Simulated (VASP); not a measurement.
# In4Te5 in VASP: a series of runs, part 2 of 3

VASP 6.6.1. Earlier steps stand in the parts before.

## (4) Single point, PBE

This run uses another cell than the first one, of 68.36 Å³/atom, 1.392 times its volume.

INCAR reads:

```
  PREC = Accurate
  ENCUT = 350
  EDIFF = 1E-7
  ISMEAR = 1
  SIGMA = 0.1
  LREAL = False
  LASPH = True
  NELM = 120
  ALGO = Normal
  ISIF = 2
  LWAVE = False
  LCHARG = False
  LDIPOL = True
  IDIPOL = 3
  DIPOL = 0.5 0.5 0.500
  GGA = PE
  NBANDS = 58
  LVHAR = True
  LVACPOTAV = True
```

KPOINTS reads:

```
regular mesh
0
Gamma
  9 7 1
```

POSCAR reads:

```
In4Te5
1.0
    4.4741830000      0.0000000000      0.0000000000
    0.0000000000      6.4487166250      0.0000000000
    0.0000000000      0.0000000000     21.3237846624
Te In
5 4
Direct
    0.5000000000      0.5234335000      0.2813759422
    0.0000000000      0.0234335000      0.4041027756
    0.5000000000      0.4731835000      0.5000000000
    0.0000000000      0.0234335000      0.5958972244
    0.5000000000      0.5234335000      0.7186240578
    0.0000000000      0.2400540000      0.2869476867
    0.5000000000      0.7400540000      0.3985310310
    0.5000000000      0.7400540000      0.6014689690
    0.0000000000      0.2400540000      0.7130523133
```

Potentials or basis: VASP PAW PBE potentials, release 64 (Te, In_d).

On the command line:

```
$ cat potpaw_PBE.64/Te/POTCAR potpaw_PBE.64/In_d/POTCAR > POTCAR
$ mpirun -np 1 vasp_std > vasp.out
```

OUTCAR:

```text
PREC = Accurate
   ENCUT = 350
   EDIFF = 1E-7
   ISMEAR = 1
   LREAL = False
   LASPH = True
   NELM = 120
   ISIF = 2
   GGA = PE

 Found     20 irreducible k-points:

 Following reciprocal coordinates:
            Coordinates               Weight
  0.000000  0.000000  0.000000      1.000000
  0.111111  0.000000  0.000000      2.000000
  0.222222  0.000000  0.000000      2.000000
  0.333333  0.000000  0.000000      2.000000
  0.444444  0.000000  0.000000      2.000000
  0.000000  0.142857  0.000000      2.000000
   k-points           NKPTS =     20   k-points in BZ     NKDIM =     20   number of bands    NBANDS=     58
   number of dos      NEDOS =    301   number of ions     NIONS =      9
   total plane-waves  NPLWV = 156800
   dimension x,y,z NGX =    28 NGY =   40 NGZ =  140
   dimension x,y,z NGXF=    56 NGYF=   80 NGZF=  280
   ions per type =               5   4
   NGX,Y,Z   is equivalent  to a cutoff of  10.40, 10.31, 10.91 a.u.
   NGXF,Y,Z  is equivalent  to a cutoff of  20.81, 20.62, 21.83 a.u.
 SYSTEM =  unknown system
   PREC   = accura    normal or accurate (medium, high low for compatibility)
   ISTART =      0    job   : 0-new  1-cont  2-samecut
   ICHARG =      2    charge: 1-file 2-atom 10-const
   ISPIN  =      1    spin polarized calculation?
   LNONCOLLINEAR =      F non collinear calculations
   LSORBIT =      F    spin-orbit coupling
   LASPH  =      T    aspherical Exc in radial PAW
   ENCUT  =  350.0 eV  25.72 Ry    5.07 a.u.   6.83  9.84 32.53*2*pi/ulx,y,z
   NELM   =    120;   NELMIN=  2; NELMDL= -5     # of ELM steps
   EDIFF  = 0.1E-06   stopping-criterion for ELM
   LREAL  =      F    real-space projection
   EDIFFG = 0.1E-05   stopping-criterion for IOM
   NSW    =      0    number of steps for IOM
   IBRION =     -1    ionic relax: 0-MD 1-quasi-New 2-CG
   NFREE  =      0    steps in history (QN), initial steepest desc. (CG)
   ISIF   =      2    stress and relaxation
   ISYM   =      2    0-nonsym 1-usesym 2-fastsym
   POTIM  = 0.5000    time-step for ionic-motion
   TEBEG  =    0.0;   TEEND  =   0.0 temperature during run
   PSTRESS=    0.0 pullay stress
   NELECT =      82.0000    total number of electrons
   NUPDOWN=      -1.0000    fix difference up-down
   EMIN   =  10.00;   EMAX   =-10.00  energy-range for DOS
   EFERMI =   0.00;   METHOD = LEGACY
   ISMEAR =     1;   SIGMA  =   0.10  broadening in eV -4-tet -1-fermi 0-gaus
   EFERMI_NEDOS =   21; number of points for ismear=-14 and -15
   IALGO  =     38    algorithm
   IMIX   =      4    mixing-type and parameters
     AMIX     =   0.40;   BMIX     =  1.00
     AMIX_MAG =   1.60;   BMIX_MAG =  1.00
  volume/ion in A,a.u.               =      68.36       461.32
  Fermi-wavevector in a.u.,A,eV,Ry     =   0.836236  1.580257  9.514433  0.699291
  Thomas-Fermi vector in A             =   1.949927
   LORBIT       =      0    0 simple, 1 ext, 2 COOP (PROOUT), +10 PAW based schemes
   GGA     = PE    functional components
   LHFCALC =     F    Hartree Fock is set to
   AEXX    =    0.0000 exact exchange contribution
   IVDW    =     0    specifies the selected vdW correction
   LEPSILON=     F    determine dielectric tensor
   LRPA    =     F    only Hartree local field effects (RPA)
 non-spin polarized calculation
 Methfessel and Paxton  Order N= 1 SIGMA  =   0.10
  energy-cutoff  :      350.00
  volume of cell :      615.25
 maximum number of plane-waves:      9180
 NGX is ok and might be reduce to    28
   NGX = 13   NGY = 19   NGZ = 65

 dipolmoment           0.000000      0.000000     -0.000000 electrons x Angstroem

 number of electron      82.0000013 magnetization

 dipolmoment           0.000000      0.000000      0.000000 electrons x Angstroem

 Free energy of the ion-electron system (eV)
  ---------------------------------------------------
  ext. energy  EPLUGINS =         0.00000000
  ---------------------------------------------------
  free energy    TOTEN  =       -27.15273010 eV

  energy without entropy =      -27.15715267  energy(sigma->0) =      -27.15420429

 E-fermi :   0.4380     XC(G=0):  -5.2053

 val. band max:        0.4305229672   @ k =   0.0000   0.2857   0.0000
 cond. band min:       0.4485732186   @ k =   0.0000   0.0000   0.0000
 fundamental gap:      0.0180502514
 Fermi energy:         0.4379550328

 k-point     1 :       0.0000    0.0000    0.0000
  band No.  band energies     occupation
      1     -14.4522      2.00000
      2     -14.4299      2.00000
      3     -14.4240      2.00000
      4     -14.3849      2.00000
      5     -14.3824      2.00000
      6     -14.3813      2.00000
[... 45 lines left out ...]
     52       4.2573      0.00000
     53       4.3104      0.00000

 k-point     2 :       0.1111    0.0000    0.0000
  band No.  band energies     occupation
      1     -14.4510      2.00000
      2     -14.4301      2.00000
      3     -14.4246      2.00000
      4     -14.3923      2.00000
      5     -14.3866      2.00000
      6     -14.3757      2.00000
[... 45 lines left out ...]
     52       4.3894      0.00000
     53       4.4343      0.00000

 k-point     3 :       0.2222    0.0000    0.0000
  band No.  band energies     occupation
      1     -14.4485      2.00000
      2     -14.4321      2.00000
      3     -14.4292      2.00000
      4     -14.4012      2.00000
      5     -14.3950      2.00000
      6     -14.3679      2.00000
[... 45 lines left out ...]
     52       4.6249      0.00000
     53       4.6807      0.00000

 k-point     4 :       0.3333    0.0000    0.0000
  band No.  band energies     occupation
      1     -14.4480      2.00000
      2     -14.4394      2.00000
      3     -14.4372      2.00000
      4     -14.4054      2.00000
      5     -14.3994      2.00000
      6     -14.3600      2.00000
[... 45 lines left out ...]
     52       4.4597      0.00000
     53       4.9747      0.00000

 k-point     5 :       0.4444    0.0000    0.0000
  band No.  band energies     occupation
      1     -14.4509      2.00000
      2     -14.4475      2.00000
      3     -14.4396      2.00000
      4     -14.4065      2.00000
      5     -14.3997      2.00000
      6     -14.3550      2.00000
[... 45 lines left out ...]
     52       4.6834      0.00000
     53       4.7885      0.00000

 k-point     6 :       0.0000    0.1429    0.0000
  band No.  band energies     occupation
      1     -14.4527      2.00000
      2     -14.4291      2.00000
      3     -14.4232      2.00000
      4     -14.3852      2.00000
      5     -14.3824      2.00000
      6     -14.3814      2.00000
[... 45 lines left out ...]
     52       4.3233      0.00000
     53       4.3929      0.00000

 [... further k-points ...]

 [bands above 53 left out]

------------------------ aborting loop because EDIFF is reached ----------------------------------------

  FORCE on cell =-STRESS in cart. coord.  units (eV):
  Direction    XX          YY          ZZ          XY          YZ          ZX
  --------------------------------------------------------------------------------------
  -------------------------------------------------------------------------------------
  Total        1.2977315      1.3461595     -0.2340791      0.0000000      0.0000000      0.0000000
  in kB        3.3794350      3.5055468     -0.6095677      0.0000000      0.0000000      0.0000000
  external PRESSURE =       2.0918047 kB  Pullay stress =       0.0000000 kB

 VOLUME and BASIS-vectors are now :
 -----------------------------------------------------------------------------
  energy-cutoff  :      350.00
  volume of cell :      615.25
      direct lattice vectors                 reciprocal lattice vectors
     4.474183000  0.000000000  0.000000000     0.223504492  0.000000000  0.000000000
     0.000000000  6.448716625  0.000000000     0.000000000  0.155069614  0.000000000
     0.000000000  0.000000000 21.323784662     0.000000000  0.000000000  0.046895990

 POSITION                                       TOTAL-FORCE (eV/Angst)
 -----------------------------------------------------------------------------------
      2.23709      3.37547      6.00000        -0.000000      0.341978     -0.042591
      0.00000      0.15112      8.61700         0.000000     -0.042867      0.546065
      2.23709      3.05143     10.66189        -0.000000     -0.169203      0.000000
      0.00000      0.15112     12.70678         0.000000     -0.042867     -0.546065
      2.23709      3.37547     15.32378        -0.000000      0.341978      0.042591
      0.00000      1.54804      6.11881         0.000000     -0.230615     -0.238972
      2.23709      4.77240      8.49819        -0.000000      0.016106      0.045619
      2.23709      4.77240     12.82559        -0.000000      0.016106     -0.045619
      0.00000      1.54804     15.20497        -0.000000     -0.230615      0.238972
 -----------------------------------------------------------------------------------
    total drift:                                0.000000     -0.006481      0.000020

  FREE ENERGIE OF THE ION-ELECTRON SYSTEM (eV)
  ---------------------------------------------------
  free  energy   TOTEN  =       -27.1527301021 eV

  energy  without entropy=      -27.1571526666  energy(sigma->0) =      -27.15420429

 vacuum level on the upper side and lower side of the slab         4.770         4.770
```

Wall time 8.6 min (1 thread of AMD EPYC 9R45 (Zen 5), shared host); peak memory 0.54 GiB.

These settings aren't checked as converged: the numbers below hold their error.

Results:

* Free energy: -27.1527 eV
* Largest force: 0.548 eV/Å
* Band gap on the k mesh: none (metal or under the smearing width)
* Work function of the upper face: 4.33 eV
* Work function of the lower face: 4.33 eV

(Part 2 of 3 ends here.)
